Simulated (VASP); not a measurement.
# GaIr (Pm-3m) in VASP: a series of runs, part 2 of 2

VASP 6.6.1.

## (4) Electric field gradients, PBEsol (13.89 Å³/atom)

This run uses another cell than the first one, of 13.89 Å³/atom.

The input, INCAR:

```
SYSTEM = GaIr
PREC     = Accurate       ! precision mode
ENCUT    = 520            ! plane-wave cutoff, eV
EDIFF    = 1E-8           ! SCF threshold, eV
ISMEAR   = -1             ! smearing method
SIGMA    = 0.05           ! smearing width, eV
LREAL    = .False.        ! projectors in reciprocal space
LASPH    = .True.         ! aspherical terms in the spheres
NELM     = 100            ! most SCF steps
ALGO     = Normal         ! electronic algorithm
ISIF     = 2              ! what is computed and relaxed
LWAVE    = .False.        ! write WAVECAR
LCHARG   = .False.        ! write CHGCAR
GGA      = PS             ! functional
LEFG     = .True.       
NBANDS   = 18             ! bands
```

The input, KPOINTS:

```
Automatic mesh
0
Gamma
  12 12 12
  0 0 0
```

The input, POSCAR:

```
GaIr
1.0
    3.0285006800      0.0000000000      0.0000000000
    0.0000000000      3.0285006800      0.0000000000
    0.0000000000      0.0000000000      3.0285006800
Ga Ir
1 1
Direct
    0.0000000000      0.0000000000      0.0000000000
    0.5000000000      0.5000000000      0.5000000000
```

Potentials or basis: VASP PAW PBE potentials, release 64 (Ga_d, Ir).

On the command line:

```console
$ cat potpaw_PBE.64/Ga_d/POTCAR potpaw_PBE.64/Ir/POTCAR > POTCAR
$ mpirun -np 1 vasp_std > vasp.out
```

OUTCAR:

```text
SYSTEM = GaIr
   PREC = Accurate
   ENCUT = 520
   EDIFF = 1E-8
   ISMEAR = -1
   LREAL = .False.
   LASPH = .True.
   NELM = 100
   ISIF = 2
   GGA = PS

 ion  position               nearest neighbor table
   1  0.000  0.000  0.000-   2 2.62   2 2.62   2 2.62   2 2.62   2 2.62   2 2.62   2 2.62   2 2.62

   2  0.500  0.500  0.500-   1 2.62   1 2.62   1 2.62   1 2.62   1 2.62   1 2.62   1 2.62   1 2.62

  LATTYP: Found a simple cubic cell.
 ALAT       =     3.0285006800

  Lattice vectors:

 A1 = (   3.0285006800,   0.0000000000,   0.0000000000)
 A2 = (   0.0000000000,   3.0285006800,   0.0000000000)
 A3 = (   0.0000000000,   0.0000000000,   3.0285006800)

Analysis of symmetry for initial positions (statically):
=====================================================================
 Subroutine PRICEL returns:
 Original cell was already a primitive cell.

 Routine SETGRP: Setting up the symmetry group for a
 simple cubic supercell.

 Subroutine GETGRP returns: Found 48 space group operations
[... 693 lines left out ...]
     3.028500680  0.000000000  0.000000000     0.330196393  0.000000000  0.000000000
     0.000000000  3.028500680  0.000000000     0.000000000  0.330196393  0.000000000
     0.000000000  0.000000000  3.028500680     0.000000000  0.000000000  0.330196393

 POSITION                                       TOTAL-FORCE (eV/Angst)
 -----------------------------------------------------------------------------------
      0.00000      0.00000      0.00000         0.000000      0.000000      0.000000
      1.51425      1.51425      1.51425         0.000000      0.000000      0.000000
 -----------------------------------------------------------------------------------
    total drift:                                0.000000      0.000000     -0.000000

  FREE ENERGIE OF THE ION-ELECTRON SYSTEM (eV)
  ---------------------------------------------------
  free  energy   TOTEN  =       -13.9911908353 eV

  energy  without entropy=      -13.9861646454  energy(sigma->0) =      -13.98867774

 Electric field gradients (V/A^2)
---------------------------------------------------------------------
 ion       V_xx      V_yy      V_zz      V_xy      V_xz      V_yz
---------------------------------------------------------------------
   1      -0.000    -0.000     0.000    -0.000    -0.000     0.000
   2      -0.000    -0.000     0.000    -0.000    -0.000     0.000
---------------------------------------------------------------------

 Electric field gradients after diagonalization (V/A^2)
 (convention: |V_zz| > |V_xx| > |V_yy|)
----------------------------------------------------------------------
 ion       V_xx      V_yy      V_zz     asymmetry (V_yy - V_xx)/ V_zz
----------------------------------------------------------------------
   1      -0.000    -0.000     0.000       0.266
   2      -0.000    -0.000     0.000       0.156
----------------------------------------------------------------------

           NMR quadrupolar parameters

 Cq : quadrupolar parameter    Cq=e*Q*V_zz/h
 eta: asymmetry parameters     (V_yy - V_xx)/ V_zz
 Q  : nuclear electric quadrupole moment in mb (millibarn)
----------------------------------------------------------------------
 ion       Cq(MHz)       eta       Q (mb)
----------------------------------------------------------------------
   1       0.000       0.266       1.000
   2       0.000       0.156       1.000
----------------------------------------------------------------------
```

OSZICAR:

```text
N       E                     dE             d eps       ncg     rms          rms(c)
DAV:   1     0.127055942354E+03    0.12706E+03   -0.11175E+04  3402   0.210E+03
DAV:   2    -0.631104727114E+01   -0.13337E+03   -0.12749E+03  3050   0.362E+02
DAV:   3    -0.144531691318E+02   -0.81421E+01   -0.80628E+01  3448   0.835E+01
DAV:   4    -0.145691278642E+02   -0.11596E+00   -0.11588E+00  3514   0.978E+00
DAV:   5    -0.145715724635E+02   -0.24446E-02   -0.24444E-02  3696   0.134E+00    0.122E+01
DAV:   6    -0.140849196082E+02    0.48665E+00   -0.17243E+00  3348   0.121E+01    0.377E+00
DAV:   7    -0.140154439232E+02    0.69476E-01   -0.12952E-01  4326   0.725E+00    0.253E+00
DAV:   8    -0.139924155270E+02    0.23028E-01   -0.28153E-02  4372   0.153E+00    0.343E-01
DAV:   9    -0.139911959866E+02    0.12195E-02   -0.19438E-03  3748   0.785E-01    0.485E-02
DAV:  10    -0.139911943828E+02    0.16038E-05   -0.95171E-05  3806   0.111E-01    0.254E-02
DAV:  11    -0.139911907394E+02    0.36434E-05   -0.13974E-05  3980   0.588E-02    0.215E-03
DAV:  12    -0.139911908967E+02   -0.15735E-06   -0.70373E-07  4010   0.109E-02    0.113E-03
DAV:  13    -0.139911908229E+02    0.73787E-07   -0.51856E-08  3400   0.303E-03    0.215E-04
DAV:  14    -0.139911908338E+02   -0.10873E-07   -0.21917E-09  1894   0.452E-04    0.128E-04
DAV:  15    -0.139911908353E+02   -0.14470E-08   -0.41631E-10  1726   0.190E-04
   1 F= -.13991191E+02 E0= -.13988678E+02  d E =-.502619E-02
```

Wall time 12 s (1 thread of Intel Xeon 6975P-C (Granite Rapids), shared host); peak memory 0.17 GiB.

Results:

| Item | Value |
| --- | --- |
| Free energy | -13.9912 eV |
| Pressure | -1.5 GPa |
| Band gap on the k mesh | zero (bands 11 and 12 overlap by 0.77 eV) |
| Largest electric field gradient by atom | under 0.05 V/Å² on every atom |

Levels at points of the mesh, in eV from the Fermi level:
| k point | band 9 | band 10 | band 11 | band 12 | band 13 | band 14 |
| --- | --- | --- | --- | --- | --- | --- |
| (0.00, 0.00, 0.00) | -1.45 | -1.45 | -1.45 | 3.78 | 3.78 | 3.78 |
| (0.50, 0.00, 0.00) | -3.60 | -3.60 | -1.40 | 0.22 | 8.73 | 10.80 |
| (0.50, 0.50, 0.00) | -3.42 | -2.61 | -2.61 | -0.21 | 2.76 | 3.40 |
| (0.50, 0.50, 0.50) | -1.72 | -0.10 | -0.10 | 3.43 | 3.43 | 3.43 |

Caveat: the PAW data sets were made with another functional, which shifts forces and pressure a little; spin-orbit coupling is left out, which moves the levels of the heavy elements.

## (5) Overview

| cell | k mesh | smearing | gap on the mesh (eV) | pressure (GPa) |
| --- | --- | --- | --- | --- |
| a = 2.554 Å, 2 atoms | 12 × 12 × 12 | fermi-dirac 0.05 eV | none | 419.8 |
| a = 2.554 Å, 2 atoms | 12 × 12 × 12, shifted | gaussian 0.001 eV | none | 420.0 |
| a = 3.029 Å, 2 atoms | 12 × 12 × 12 | fermi-dirac 0.05 eV | none | -1.5 |

Alike in all rows: task electric field gradients; level PBEsol; potentials or basis VASP PAW PBE potentials, release 64 (Ga_d, Ir); no spin polarisation; cutoff (eV) 520.

Caveats: the PAW data sets were made with another functional, which shifts forces and pressure a little; spin-orbit coupling is left out, which moves the levels of the heavy elements; the cell stands under pressure (at least some runs).

Absolute energies hang on the potentials; compare differences alone.
